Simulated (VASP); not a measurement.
# ZrAsRu (P-62m) in VASP: single point with PBEsol

Aim: the single point of ZrAsRu with PBEsol.

All numbers are computed with VASP 6.6.1; they aren't measurements. Logs are shortened: lines on timing, memory, paths and dates and some standing lists are left out, and cuts for length are marked.

## Step 1: The cell of the first run

The structure is hexagonal, space group P-62m (No. 189). The conventional cell has a = 6.549 Å, b = 6.549 Å, c = 3.893 Å, α = 90.00°, β = 90.00°, γ = 120.00°. Zr (site symmetry m2m) has 5 As at 2.74 to 2.77 Å and 6 Ru at 2.95 to 3.07 Å and 4 Zr at 3.40 Å within 3.6 Å. Within 3.3 Å of As (site symmetry -62m) lie 6 Ru at 2.52 Å and 3 Zr at 2.74 Å. As (site symmetry -6) has 3 Ru at 2.53 Å and 6 Zr at 2.77 Å within 3.3 Å. Within 3.3 Å of Ru (site symmetry m2m) lie 4 As at 2.52 to 2.53 Å and 2 Ru at 2.76 Å and 6 Zr at 2.95 to 3.07 Å.

## Step 2: Single point, PBEsol

Contents of INCAR:

```
ALGO = Normal
EDIFF = 1E-6
ENCUT = 500
GGA = PS
GGA_COMPAT = False
ISIF = 2
ISMEAR = 0
LASPH = True
LCHARG = False
LREAL = False
LWAVE = False
NBANDS = 56
NELM = 120
PREC = Accurate
SIGMA = 0.1
```

Contents of KPOINTS:

```
k-points
0
Gamma
  6 6 10
```

Contents of POSCAR:

```
ZrAsRu
1.0
    6.5493607378      0.0000000000      0.0000000000
   -3.2746803689      5.6719127775      0.0000000000
    0.0000000000      0.0000000000      3.8925744736
Zr As Ru
3 3 3
Direct
    0.4177853638      0.4177853638      0.5000000000
    0.5822146362      0.0000000000      0.5000000000
    0.0000000000      0.5822146362      0.5000000000
    0.0000000000      0.0000000000      0.5000000000
    0.6666666667      0.3333333333      0.0000000000
    0.3333333333      0.6666666667      0.0000000000
    0.0000000000      0.2434677739      0.0000000000
    0.2434677739      0.0000000000      0.0000000000
    0.7565322261      0.7565322261      0.0000000000
```

Potentials or basis: VASP PAW PBE potentials, release 64 (Zr_sv, As, Ru_pv).

The run is started by

```sh
cat potpaw_PBE.64/Zr_sv/POTCAR potpaw_PBE.64/As/POTCAR potpaw_PBE.64/Ru_pv/POTCAR > POTCAR
mpirun -np 1 vasp_std > vasp.out
```

OUTCAR:

```text
EDIFF = 1E-6
   ENCUT = 500
   GGA = PS
   ISIF = 2
   ISMEAR = 0
   LASPH = True
   LREAL = False
   NELM = 120
   PREC = Accurate

 ion  position               nearest neighbor table
   1  0.418  0.418  0.500-   4 2.74   5 2.77   5 2.77   6 2.77   6 2.77   9 2.95   9 2.95   7 3.07
                             7 3.07   8 3.07   8 3.07   3 3.40   3 3.40   2 3.40   2 3.40
   2  0.582  0.000  0.500-   4 2.74   5 2.77   5 2.77   6 2.77   6 2.77   8 2.95   8 2.95   9 3.07
                             9 3.07   7 3.07   7 3.07   3 3.40   1 3.40   1 3.40   3 3.40
   3  0.000  0.582  0.500-   4 2.74   6 2.77   6 2.77   5 2.77   5 2.77   7 2.95   7 2.95   9 3.07
                             9 3.07   8 3.07   8 3.07   1 3.40   1 3.40   2 3.40   2 3.40
   4  0.000  0.000  0.500-   8 2.52   8 2.52   9 2.52   7 2.52   7 2.52   9 2.52   2 2.74   1 2.74
                             3 2.74
   5  0.667  0.333  0.000-   7 2.53   8 2.53   9 2.53   2 2.77   2 2.77   3 2.77   3 2.77   1 2.77
                             1 2.77
   6  0.333  0.667  0.000-   8 2.53   7 2.53   9 2.53   3 2.77   3 2.77   2 2.77   2 2.77   1 2.77
                             1 2.77
   7  0.000  0.243  0.000-   4 2.52   4 2.52   5 2.53   6 2.53   8 2.76   9 2.76   3 2.95   3 2.95
                             1 3.07   1 3.07   2 3.07   2 3.07
   8  0.243  0.000  0.000-   4 2.52   4 2.52   6 2.53   5 2.53   9 2.76   7 2.76   2 2.95   2 2.95
                             1 3.07   3 3.07   3 3.07   1 3.07
   9  0.757  0.757  0.000-   4 2.52   4 2.52   6 2.53   5 2.53   8 2.76   7 2.76   1 2.95   1 2.95
                             3 3.07   3 3.07   2 3.07   2 3.07

  LATTYP: Found a hexagonal cell.
 ALAT       =     6.5493607378
 C/A-ratio  =     0.5943441856

  Lattice vectors:

 A1 = (   6.5493607378,   0.0000000000,   0.0000000000)
 A2 = (  -3.2746803689,   5.6719127775,   0.0000000000)
 A3 = (   0.0000000000,   0.0000000000,   3.8925744736)

Analysis of symmetry for initial positions (statically):
=====================================================================
 Subroutine PRICEL returns:
 Original cell was already a primitive cell.

 Routine SETGRP: Setting up the symmetry group for a
 hexagonal supercell.

 Subroutine GETGRP returns: Found 12 space group operations
 (whereof 12 operations were pure point group operations)
 out of a pool of 24 trial point group operations.

The static configuration has the point symmetry D_3h.

Analysis of symmetry for dynamics (positions and initial velocities):
=====================================================================
 Subroutine PRICEL returns:
 Original cell was already a primitive cell.

 Routine SETGRP: Setting up the symmetry group for a
 hexagonal supercell.

 Subroutine GETGRP returns: Found 12 space group operations
 (whereof 12 operations were pure point group operations)
 out of a pool of 24 trial point group operations.

The dynamic configuration has the point symmetry D_3h.

 Subroutine INISYM returns: Found 12 space group operations
 (whereof 12 operations are pure point group operations),
 and found     1 'primitive' translations

----------------------------------------------------------------------------------------

                                     Primitive cell

  volume of cell :     144.5990

  direct lattice vectors                    reciprocal lattice vectors
     6.549360738  0.000000000  0.000000000     0.152686658  0.088153683  0.000000000
    -3.274680369  5.671912778  0.000000000     0.000000000  0.176307366  0.000000000
     0.000000000  0.000000000  3.892574474     0.000000000  0.000000000  0.256899388

  length of vectors
     6.549360738  6.549360738  3.892574474     0.176307366  0.176307366  0.256899388

  position of ions in fractional coordinates (direct lattice)
     0.417785364  0.417785364  0.500000000
     0.582214636  0.000000000  0.500000000
     0.000000000  0.582214636  0.500000000
     0.000000000  0.000000000  0.500000000
     0.666666667  0.333333333  0.000000000
     0.333333333  0.666666667  0.000000000
     0.000000000  0.243467774  0.000000000
     0.243467774  0.000000000  0.000000000
     0.756532226  0.756532226  0.000000000

  ion indices of the primitive-cell ions
   primitive index   ion index
                 1           1
                 2           2
                 3           3
                 4           4
                 5           5
                 6           6
                 7           7
                 8           8
                 9           9

----------------------------------------------------------------------------------------

 KPOINTS: k-points

Automatic generation of k-mesh.
 Grid dimensions read from file:
 generate k-points for:    6    6   10

 Generating k-lattice:

  Cartesian coordinates                     Fractional coordinates (reciprocal lattice)
     0.025447776  0.014692280  0.000000000     0.166666667  0.000000000  0.000000000
     0.000000000  0.029384561  0.000000000     0.000000000  0.166666667  0.000000000
     0.000000000  0.000000000  0.025689939     0.000000000  0.000000000  0.100000000

  Length of vectors
     0.029384561  0.029384561  0.025689939

  Shift w.r.t. Gamma in fractional coordinates (k-lattice)
     0.000000000  0.000000000  0.000000000

 Subroutine IBZKPT returns following result:
 ===========================================

 Found     42 irreducible k-points:

 Following reciprocal coordinates:
            Coordinates               Weight
  0.000000  0.000000  0.000000      1.000000
  0.166667  0.000000  0.000000      6.000000
  0.333333  0.000000  0.000000      6.000000
  0.500000  0.000000  0.000000      3.000000
  0.166667  0.166667  0.000000      6.000000
  0.333333  0.166667  0.000000     12.000000
[... 16 lines left out ...]
  0.166667  0.000000  0.300000     12.000000
  0.333333  0.000000  0.300000     12.000000
 [... further k-points ...]
   k-points           NKPTS =     42   k-points in BZ     NKDIM =     42   number of bands    NBANDS=     56
   number of dos      NEDOS =    301   number of ions     NIONS =      9
   total plane-waves  NPLWV =  64512
   dimension x,y,z NGX =    48 NGY =   48 NGZ =   28
   dimension x,y,z NGXF=    96 NGYF=   96 NGZF=   56
   ions per type =               3   3   3
   NGX,Y,Z   is equivalent  to a cutoff of  12.18, 12.18, 11.96 a.u.
   NGXF,Y,Z  is equivalent  to a cutoff of  24.37, 24.37, 23.92 a.u.
 SYSTEM =  unknown system
   PREC   = accura    normal or accurate (medium, high low for compatibility)
   ISTART =      0    job   : 0-new  1-cont  2-samecut
   ICHARG =      2    charge: 1-file 2-atom 10-const
   ISPIN  =      1    spin polarized calculation?
   LNONCOLLINEAR =      F non collinear calculations
   LSORBIT =      F    spin-orbit coupling
   LASPH  =      T    aspherical Exc in radial PAW
   ENCUT  =  500.0 eV  36.75 Ry    6.06 a.u.  11.94 11.94  7.10*2*pi/ulx,y,z
   NELM   =    120;   NELMIN=  2; NELMDL= -5     # of ELM steps
   EDIFF  = 0.1E-05   stopping-criterion for ELM
   LREAL  =      F    real-space projection
   EDIFFG = 0.1E-04   stopping-criterion for IOM
   NSW    =      0    number of steps for IOM
   IBRION =     -1    ionic relax: 0-MD 1-quasi-New 2-CG
   NFREE  =      0    steps in history (QN), initial steepest desc. (CG)
   ISIF   =      2    stress and relaxation
   ISYM   =      2    0-nonsym 1-usesym 2-fastsym
   POTIM  = 0.5000    time-step for ionic-motion
   TEBEG  =    0.0;   TEEND  =   0.0 temperature during run
   PSTRESS=    0.0 pullay stress
   NELECT =      93.0000    total number of electrons
   NUPDOWN=      -1.0000    fix difference up-down
   EMIN   =  10.00;   EMAX   =-10.00  energy-range for DOS
   EFERMI =   0.00;   METHOD = LEGACY
   ISMEAR =     0;   SIGMA  =   0.10  broadening in eV -4-tet -1-fermi 0-gaus
   EFERMI_NEDOS =   21; number of points for ismear=-14 and -15
   IALGO  =     38    algorithm
   IMIX   =      4    mixing-type and parameters
     AMIX     =   0.40;   BMIX     =  1.00
     AMIX_MAG =   1.60;   BMIX_MAG =  1.00
  volume/ion in A,a.u.               =      16.07       108.42
  Fermi-wavevector in a.u.,A,eV,Ry     =   1.413125  2.670420 27.169790  1.996923
  Thomas-Fermi vector in A             =   2.534803
   LORBIT       =      0    0 simple, 1 ext, 2 COOP (PROOUT), +10 PAW based schemes
   GGA     = PS    functional components
   LHFCALC =     F    Hartree Fock is set to
   AEXX    =    0.0000 exact exchange contribution
   IVDW    =     0    specifies the selected vdW correction
   LEPSILON=     F    determine dielectric tensor
   LRPA    =     F    only Hartree local field effects (RPA)
 non-spin polarized calculation
 Gauss-broadening in eV      SIGMA  =   0.10
  energy-cutoff  :      500.00
  volume of cell :      144.60
 maximum number of plane-waves:      3702
 NGX is ok and might be reduce to    48
   NGX = 23   NGY = 23   NGZ = 15

 number of electron      92.9999988 magnetization

 Free energy of the ion-electron system (eV)
  ---------------------------------------------------
  ext. energy  EPLUGINS =         0.00000000
  ---------------------------------------------------
  free energy    TOTEN  =       -81.28894622 eV

  energy without entropy =      -81.25013010  energy(sigma->0) =      -81.26953816

 E-fermi :  10.9789     XC(G=0): -12.5888

 val. band max:       10.9651161001   @ k =   0.3333   0.0000   0.3000
 cond. band min:      10.9883587477   @ k =   0.3333   0.3333   0.2000
 fundamental gap:      0.0232426476
 Fermi energy:        10.9788998215

 k-point     1 :       0.0000    0.0000    0.0000
  band No.  band energies     occupation
      1     -38.0306      2.00000
      2     -37.9945      2.00000
      3     -37.9945      2.00000
      4     -31.8667      2.00000
      5     -31.6533      2.00000
      6     -31.6533      2.00000
[... 1405 lines left out ...]
     55      13.6314      0.00000
     56      13.9239      0.00000

 [... further k-points ...]

------------------------ aborting loop because EDIFF is reached ----------------------------------------

  FORCE on cell =-STRESS in cart. coord.  units (eV):
  Direction    XX          YY          ZZ          XY          YZ          ZX
  --------------------------------------------------------------------------------------
  -------------------------------------------------------------------------------------
  Total        0.4005662      0.4005662      0.3974655      0.0000000      0.0000000      0.0000000
  in kB        4.4383291      4.4383291      4.4039725      0.0000000      0.0000000      0.0000000
  external PRESSURE =       4.4268769 kB  Pullay stress =       0.0000000 kB

 VOLUME and BASIS-vectors are now :
 -----------------------------------------------------------------------------
  energy-cutoff  :      500.00
  volume of cell :      144.60
      direct lattice vectors                 reciprocal lattice vectors
     6.549360738  0.000000000  0.000000000     0.152686658  0.088153683  0.000000000
    -3.274680369  5.671912778  0.000000000     0.000000000  0.176307366  0.000000000
     0.000000000  0.000000000  3.892574474     0.000000000  0.000000000  0.256899388

 POSITION                                       TOTAL-FORCE (eV/Angst)
 -----------------------------------------------------------------------------------
      1.36811      2.36964      1.94629         0.001959      0.003393     -0.000000
      3.81313      0.00000      1.94629        -0.003918      0.000000     -0.000000
     -1.90657      3.30227      1.94629         0.001959     -0.003393     -0.000000
      0.00000      0.00000      1.94629        -0.000000      0.000000     -0.000000
      3.27468      1.89064      0.00000        -0.000000      0.000000     -0.000000
     -0.00000      3.78128      0.00000        -0.000000      0.000000     -0.000000
     -0.79728      1.38093      0.00000         0.002765     -0.004789     -0.000000
      1.59456      0.00000      0.00000        -0.005530      0.000000     -0.000000
      2.47740      4.29098      0.00000         0.002765      0.004789      0.000000
 -----------------------------------------------------------------------------------
    total drift:                                0.000002      0.000003      0.000000

  FREE ENERGIE OF THE ION-ELECTRON SYSTEM (eV)
  ---------------------------------------------------
  free  energy   TOTEN  =       -81.2889462204 eV

  energy  without entropy=      -81.2501301035  energy(sigma->0) =      -81.26953816
```

Wall time 4.6 min (1 thread of Oxide Virtual Turin-like, shared host); peak memory 0.38 GiB.

What came out:

```yaml
Free_energy: -81.2889 eV
Pressure: 0.4 GPa
Largest_force: 0.006 eV/Å
Band_gap_on_the_k_mesh: zero (an odd number of electrons rules out a gap without spin polarisation)
```

Forces in eV/Å, atoms in the order of the input:
```
Zr   0.002  0.003  0.000
Zr  -0.004  0.000  0.000
Zr   0.002 -0.003  0.000
As   0.000  0.000  0.000
As   0.000  0.000  0.000
As   0.000  0.000  0.000
Ru   0.003 -0.005  0.000
Ru  -0.006  0.000  0.000
Ru   0.003  0.005  0.000
```

Levels at points of the mesh, in eV from the Fermi level:
```
           k point  band 43  band 44  band 45  band 46  band 47  band 48  band 49  band 50  band 51  band 52
(0.00, 0.00, 0.00)    -1.86    -0.56    -0.09    -0.09     0.03     0.45     0.81     0.85     0.85     1.31
(0.50, 0.00, 0.00)    -1.32    -1.13    -0.46    -0.44    -0.09    -0.05     0.86     1.05     1.44     1.65
(0.00, 0.00, 0.50)    -1.32    -1.32    -1.09    -0.66    -0.66     0.52     1.25     1.25     1.35     1.39
(0.50, 0.00, 0.50)    -1.53    -1.42    -1.33    -1.01    -0.92     0.60     1.05     1.69     1.84     2.01
```

Caveat: the PAW data sets were made with another functional, which shifts forces and pressure a little.

The gap in the log of VASP goes by the Fermi energy; the results here count the filled bands.